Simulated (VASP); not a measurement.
# Zr3Ga5 (Cmcm) in VASP: single point with r2SCAN

Aim: the single point of Zr3Ga5 with r2SCAN.

All numbers are computed with VASP 6.6.1; they aren't measurements. Logs are shortened: lines on timing, memory, paths and dates and some standing lists are left out, and cuts for length are marked.

### 1 The cell of the first run

The structure is orthorhombic, space group Cmcm (No. 63). Conventional cell: a = 8.873 Å, b = 7.108 Å, c = 9.000 Å, α = 90.00°, β = 90.00°, γ = 90.00°. Within 3.7 Å of Zr (site symmetry 2) lie 10 Ga at 2.82 to 3.04 Å and 5 Zr at 3.60 to 3.64 Å. Zr (site symmetry m2m) has 9 Ga at 2.70 to 3.11 Å and 4 Zr at 3.60 Å within 3.6 Å. Within 3.4 Å of Ga (site symmetry m) lie 4 Ga at 2.58 to 3.08 Å and 6 Zr at 2.80 to 3.11 Å. Within 3.7 Å of Ga (site symmetry m2m) lie 8 Ga at 2.65 to 3.62 Å and 5 Zr at 2.70 to 2.89 Å. Within 3.4 Å of Ga (site symmetry m) lie 4 Ga at 2.58 to 2.77 Å and 6 Zr at 2.72 to 2.96 Å.

### 2 Single point, r2SCAN

Contents of POSCAR:

```
Zr3Ga5
1.0
    4.4366494700     -3.5541255459      0.0000000000
    4.4366494700      3.5541255459      0.0000000000
    0.0000000000      0.0000000000      9.0004764221
Zr Ga
6 10
Direct
    0.7044704200      0.7044704200      0.0000000000
    0.2955295800      0.2955295800      0.0000000000
    0.2955295800      0.2955295800      0.5000000000
    0.7044704200      0.7044704200      0.5000000000
    0.8595157200      0.1404842800      0.2500000000
    0.1404842800      0.8595157200      0.7500000000
    0.4199243600      0.9955143400      0.2500000000
    0.5800756400      0.0044856700      0.7500000000
    0.0044856700      0.5800756400      0.2500000000
    0.9955143400      0.4199243600      0.7500000000
    0.4791103800      0.5208896200      0.2500000000
    0.5208896200      0.4791103800      0.7500000000
    0.1827490700      0.8172509300      0.0507724900
    0.8172509300      0.1827490700      0.9492275100
    0.8172509300      0.1827490700      0.5507724900
    0.1827490700      0.8172509300      0.4492275100
```

Contents of INCAR.step1:

```
  PREC = Accurate
  ENCUT = 550
  ISMEAR = 0
  SIGMA = 0.1
  LREAL = F
  LASPH = T
  NELM = 120
  NBANDS = 115
  GGA = PE
  ALGO = Normal
  EDIFF = 1E-5
  LWAVE = T
  LCHARG = F
  GGA_COMPAT = F
```

Contents of INCAR.step2:

```
  PREC = Accurate
  ENCUT = 550
  EDIFF = 1E-6
  ISMEAR = 0
  SIGMA = 0.1
  LREAL = F
  LASPH = T
  NELM = 120
  ALGO = Normal
  ISIF = 2
  LWAVE = F
  LCHARG = T
  METAGGA = R2SCAN
  LMIXTAU = T
  LELF = T
  LVHAR = T
  NBANDS = 115
  ISTART = 1
  GGA_COMPAT = F
```

Contents of KPOINTS:

```
regular mesh
0
Gamma
  4 4 2
```

Potentials or basis: VASP PAW PBE potentials, release 64 (Zr_sv, Ga_d).

On the command line:

```
$ cat potpaw_PBE.64/Zr_sv/POTCAR potpaw_PBE.64/Ga_d/POTCAR > POTCAR
$ cp INCAR.step1 INCAR
$ mpirun -np 1 vasp_std > vasp.out
$ cp INCAR.step2 INCAR
$ mpirun -np 1 vasp_std > vasp.out
```

OUTCAR:

```text
PREC = Accurate
   ENCUT = 550
   EDIFF = 1E-6
   ISMEAR = 0
   LREAL = F
   LASPH = T
   NELM = 120
   ISIF = 2
   METAGGA = R2SCAN
   ISTART = 1

 ion  position               nearest neighbor table
   1  0.704  0.704  0.000-   8 2.82   9 2.82  11 2.89  12 2.89  14 2.93  13 2.93  13 2.96  14 2.96
                             7 3.04  10 3.04   5 3.60   6 3.60   2 3.63   2 3.64   2 3.64   6 3.86
   2  0.296  0.296  0.000-   7 2.82  10 2.82  11 2.89  12 2.89  14 2.93  13 2.93  13 2.96  14 2.96
                             9 3.04   8 3.04   5 3.60   6 3.60   1 3.63   1 3.64   1 3.64   5 3.86
   3  0.296  0.296  0.500-   7 2.82  10 2.82  11 2.89  12 2.89  15 2.93  16 2.93  15 2.96  16 2.96
                             9 3.04   8 3.04   5 3.60   6 3.60   4 3.63   4 3.64   4 3.64   5 3.86
   4  0.704  0.704  0.500-   8 2.82   9 2.82  11 2.89  12 2.89  15 2.93  16 2.93  15 2.96  16 2.96
                             7 3.04  10 3.04   5 3.60   6 3.60   3 3.63   3 3.64   3 3.64   6 3.86
   5  0.860  0.140  0.250-  11 2.70  14 2.72  15 2.72   7 2.80   9 2.80  13 2.91  16 2.91   7 3.11
                             9 3.11   1 3.60   2 3.60   3 3.60   4 3.60   1 3.86   4 3.86   2 3.86
   6  0.140  0.860  0.750-  12 2.70  13 2.72  16 2.72  10 2.80   8 2.80  15 2.91  14 2.91  10 3.11
                             8 3.11   1 3.60   2 3.60   3 3.60   4 3.60   4 3.86   2 3.86   3 3.86
   7  0.420  0.996  0.250-  13 2.58  16 2.58  11 2.65   5 2.80   2 2.82   3 2.82   1 3.04   4 3.04
                             5 3.11
   8  0.580  0.004  0.750-  14 2.58  15 2.58  12 2.65   6 2.80   1 2.82   4 2.82   3 3.04   2 3.04
                             6 3.11
   9  0.004  0.580  0.250-  13 2.58  16 2.58  11 2.65   5 2.80   1 2.82   4 2.82   3 3.04   2 3.04
                             5 3.11
  10  0.996  0.420  0.750-  14 2.58  15 2.58  12 2.65   6 2.80   2 2.82   3 2.82   1 3.04   4 3.04
                             6 3.11
  11  0.479  0.521  0.250-   9 2.65   7 2.65   5 2.70  13 2.77  16 2.77   2 2.89   3 2.89   4 2.89
                             1 2.89
  12  0.521  0.479  0.750-   8 2.65  10 2.65   6 2.70  14 2.77  15 2.77   2 2.89   3 2.89   4 2.89
                             1 2.89
  13  0.183  0.817  0.051-   9 2.58   7 2.58   6 2.72  14 2.75  11 2.77   5 2.91   1 2.93   2 2.93
                             2 2.96   1 2.96
  14  0.817  0.183  0.949-   8 2.58  10 2.58   5 2.72  13 2.75  12 2.77   6 2.91   1 2.93   2 2.93
                             2 2.96   1 2.96
  15  0.817  0.183  0.551-   8 2.58  10 2.58   5 2.72  16 2.75  12 2.77   6 2.91   4 2.93   3 2.93
                             4 2.96   3 2.96
  16  0.183  0.817  0.449-   9 2.58   7 2.58   6 2.72  15 2.75  11 2.77   5 2.91   4 2.93   3 2.93
                             4 2.96   3 2.96

  LATTYP: Found a base centered orthorhombic cell.
 ALAT       =     7.1082510918
 B/A-ratio  =     1.2483097214
 C/A-ratio  =     1.2662012506

  Lattice vectors:

 A1 = (  -4.4366494700,  -3.5541255459,   0.0000000000)
 A2 = (   4.4366494700,  -3.5541255459,   0.0000000000)
 A3 = (   0.0000000000,   0.0000000000,   9.0004764221)

Analysis of symmetry for initial positions (statically):
=====================================================================
 Subroutine PRICEL returns:
 Original cell was already a primitive cell.

 Routine SETGRP: Setting up the symmetry group for a
 base centered orthorhombic supercell.

 Subroutine GETGRP returns: Found  8 space group operations
 (whereof  4 operations were pure point group operations)
 out of a pool of  8 trial point group operations.

The static configuration has the point symmetry C_2h.
 The point group associated with its full space group is D_2h.

Analysis of symmetry for dynamics (positions and initial velocities):
=====================================================================
 Subroutine PRICEL returns:
 Original cell was already a primitive cell.

 Routine SETGRP: Setting up the symmetry group for a
 base centered orthorhombic supercell.

 Subroutine GETGRP returns: Found  8 space group operations
 (whereof  4 operations were pure point group operations)
 out of a pool of  8 trial point group operations.

The dynamic configuration has the point symmetry C_2h.
 The point group associated with its full space group is D_2h.

 Subroutine INISYM returns: Found  8 space group operations
 (whereof  4 operations are pure point group operations),
 and found     1 'primitive' translations

----------------------------------------------------------------------------------------

                                     Primitive cell

  volume of cell :     283.8464

  direct lattice vectors                    reciprocal lattice vectors
     4.436649470 -3.554125546  0.000000000     0.112697657 -0.140681581  0.000000000
     4.436649470  3.554125546  0.000000000     0.112697657  0.140681581  0.000000000
     0.000000000  0.000000000  9.000476422     0.000000000  0.000000000  0.111105230
[... 64 lines left out ...]

 Found     14 irreducible k-points:

 Following reciprocal coordinates:
            Coordinates               Weight
  0.000000  0.000000  0.000000      1.000000
  0.250000 -0.000000  0.000000      4.000000
  0.500000 -0.000000  0.000000      2.000000
  0.250000  0.250000  0.000000      2.000000
  0.500000  0.250000  0.000000      4.000000
 -0.250000  0.250000  0.000000      2.000000
  0.500000  0.500000  0.000000      1.000000
  0.000000  0.000000  0.500000      1.000000
  0.250000 -0.000000  0.500000      4.000000
  0.500000 -0.000000  0.500000      2.000000
  0.250000  0.250000  0.500000      2.000000
  0.500000  0.250000  0.500000      4.000000
 -0.250000  0.250000  0.500000      2.000000
  0.500000  0.500000  0.500000      1.000000
   k-points           NKPTS =     14   k-points in BZ     NKDIM =     14   number of bands    NBANDS=    115
   number of dos      NEDOS =    301   number of ions     NIONS =     16
   total plane-waves  NPLWV = 161280
   dimension x,y,z NGX =    48 NGY =   48 NGZ =   70
   dimension x,y,z NGXF=    96 NGYF=   96 NGZF=  140
   ions per type =               6  10
   NGX,Y,Z   is equivalent  to a cutoff of  14.04, 14.04, 12.93 a.u.
   NGXF,Y,Z  is equivalent  to a cutoff of  28.07, 28.07, 25.86 a.u.
 SYSTEM =  unknown system
   PREC   = accura    normal or accurate (medium, high low for compatibility)
   ISTART =      1    job   : 0-new  1-cont  2-samecut
   ICHARG =      0    charge: 1-file 2-atom 10-const
   ISPIN  =      1    spin polarized calculation?
   LNONCOLLINEAR =      F non collinear calculations
   LSORBIT =      F    spin-orbit coupling
   LASPH  =      T    aspherical Exc in radial PAW
   ENCUT  =  550.0 eV  40.42 Ry    6.36 a.u.  10.87 10.87 17.21*2*pi/ulx,y,z
   NELM   =    120;   NELMIN=  2; NELMDL=  0     # of ELM steps
   EDIFF  = 0.1E-05   stopping-criterion for ELM
   LREAL  =      F    real-space projection
   EDIFFG = 0.1E-04   stopping-criterion for IOM
   NSW    =      0    number of steps for IOM
   IBRION =     -1    ionic relax: 0-MD 1-quasi-New 2-CG
   NFREE  =      0    steps in history (QN), initial steepest desc. (CG)
   ISIF   =      2    stress and relaxation
   ISYM   =      2    0-nonsym 1-usesym 2-fastsym
   POTIM  = 0.5000    time-step for ionic-motion
   TEBEG  =    0.0;   TEEND  =   0.0 temperature during run
   PSTRESS=    0.0 pullay stress
   NELECT =     202.0000    total number of electrons
   NUPDOWN=      -1.0000    fix difference up-down
   EMIN   =  10.00;   EMAX   =-10.00  energy-range for DOS
   EFERMI =   0.00;   METHOD = LEGACY
   ISMEAR =     0;   SIGMA  =   0.10  broadening in eV -4-tet -1-fermi 0-gaus
   EFERMI_NEDOS =   21; number of points for ismear=-14 and -15
   IALGO  =     38    algorithm
   IMIX   =      4    mixing-type and parameters
     AMIX     =   0.40;   BMIX     =  1.00
     AMIX_MAG =   1.60;   BMIX_MAG =  1.00
  volume/ion in A,a.u.               =      17.74       119.72
  Fermi-wavevector in a.u.,A,eV,Ry     =   1.461608  2.762038 29.066087  2.136297
  Thomas-Fermi vector in A             =   2.577919
   LORBIT       =      0    0 simple, 1 ext, 2 COOP (PROOUT), +10 PAW based schemes
   METAGGA = R2SCAN    functional components
   LHFCALC =     F    Hartree Fock is set to
   AEXX    =    0.0000 exact exchange contribution
   IVDW    =     0    specifies the selected vdW correction
   LEPSILON=     F    determine dielectric tensor
   LRPA    =     F    only Hartree local field effects (RPA)
 non-spin polarized calculation
 Gauss-broadening in eV      SIGMA  =   0.10
  energy-cutoff  :      550.00
  volume of cell :      283.85
 maximum number of plane-waves:      8336
 NGX is ok and might be reduce to    48
   NGX = 21   NGY = 21   NGZ = 35

 number of electron     202.0000059 magnetization

 Free energy of the ion-electron system (eV)
  ---------------------------------------------------
  ext. energy  EPLUGINS =         0.00000000
  ---------------------------------------------------
  free energy    TOTEN  =      -261.74239122 eV

  energy without entropy =     -261.70908090  energy(sigma->0) =     -261.72573606

 E-fermi :   8.4259     XC(G=0): -12.8930

 val. band max:        8.3832857486   @ k =   0.5000   0.5000   0.0000
 cond. band min:       8.4282228250   @ k =   0.2500   0.2500   0.5000
 fundamental gap:      0.0449370763
 Fermi energy:         8.4259339736

 k-point     1 :       0.0000    0.0000    0.0000
  band No.  band energies     occupation
      1     -42.4456      2.00000
      2     -42.4446      2.00000
      3     -42.4292      2.00000
      4     -42.4286      2.00000
      5     -41.9884      2.00000
      6     -41.9882      2.00000
[... 1613 lines left out ...]
    112      10.4175      0.00000
    113      10.5711      0.00000
 [bands above 113 left out]

------------------------ aborting loop because EDIFF is reached ----------------------------------------

  FORCE on cell =-STRESS in cart. coord.  units (eV):
  Direction    XX          YY          ZZ          XY          YZ          ZX
  --------------------------------------------------------------------------------------
  -------------------------------------------------------------------------------------
  Total        0.5466848     -0.3624756      0.1319360      0.0000000      0.0000000      0.0000000
  in kB        3.0857748     -2.0460015      0.7447156      0.0000000      0.0000000      0.0000000
  external PRESSURE =       0.5948296 kB  Pullay stress =       0.0000000 kB

 VOLUME and BASIS-vectors are now :
 -----------------------------------------------------------------------------
  energy-cutoff  :      550.00
  volume of cell :      283.85
      direct lattice vectors                 reciprocal lattice vectors
     4.436649470 -3.554125546  0.000000000     0.112697657 -0.140681581  0.000000000
     4.436649470  3.554125546  0.000000000     0.112697657  0.140681581  0.000000000
     0.000000000  0.000000000  9.000476422     0.000000000  0.000000000  0.111105230

 POSITION                                       TOTAL-FORCE (eV/Angst)
 -----------------------------------------------------------------------------------
      6.25098      0.00000      0.00000        -0.005185     -0.000000     -0.000000
      2.62232      0.00000      0.00000         0.005185     -0.000000      0.000000
      2.62232      0.00000      4.50024         0.005185     -0.000000     -0.000000
      6.25098      0.00000      4.50024        -0.005185     -0.000000      0.000000
      4.43665     -2.55553      2.25012        -0.000000      0.081459      0.000000
      4.43665      2.55553      6.75036        -0.000000     -0.081459      0.000000
[... 8 lines left out ...]
      4.43665     -2.25510      4.95721        -0.000000     -0.041195      0.029489
      4.43665      2.25510      4.04326        -0.000000      0.041195     -0.029489
 -----------------------------------------------------------------------------------
    total drift:                               -0.000018      0.000000      0.000000

  FREE ENERGIE OF THE ION-ELECTRON SYSTEM (eV)
  ---------------------------------------------------
  free  energy   TOTEN  =      -261.7423912245 eV

  energy  without entropy=     -261.7090808991  energy(sigma->0) =     -261.72573606
```

Run time: 63 min. Hardware: 1 thread of Intel Xeon 8259CL, shared host; peak memory 0.65 GiB.

Results:

* Free energy: -261.7424 eV
* Pressure: 0.1 GPa
* Largest force: 0.081 eV/Å
* Band gap on the k mesh: zero (bands 101 and 102 overlap by 1.17 eV)

Forces on the atoms (eV/Å):
```
Zr  -0.005  0.000  0.000
Zr   0.005  0.000  0.000
Zr   0.005  0.000  0.000
Zr  -0.005  0.000  0.000
Zr   0.000  0.081  0.000
Zr   0.000 -0.081  0.000
Ga   0.025 -0.023  0.000
Ga  -0.025  0.023  0.000
Ga  -0.025 -0.023  0.000
Ga   0.025  0.023  0.000
Ga   0.000  0.023  0.000
Ga   0.000 -0.023  0.000
Ga   0.000  0.041  0.029
Ga   0.000 -0.041 -0.029
Ga   0.000 -0.041  0.029
Ga   0.000  0.041 -0.029
```

Caveat: the PAW data sets were made with another functional, which shifts forces and pressure a little.
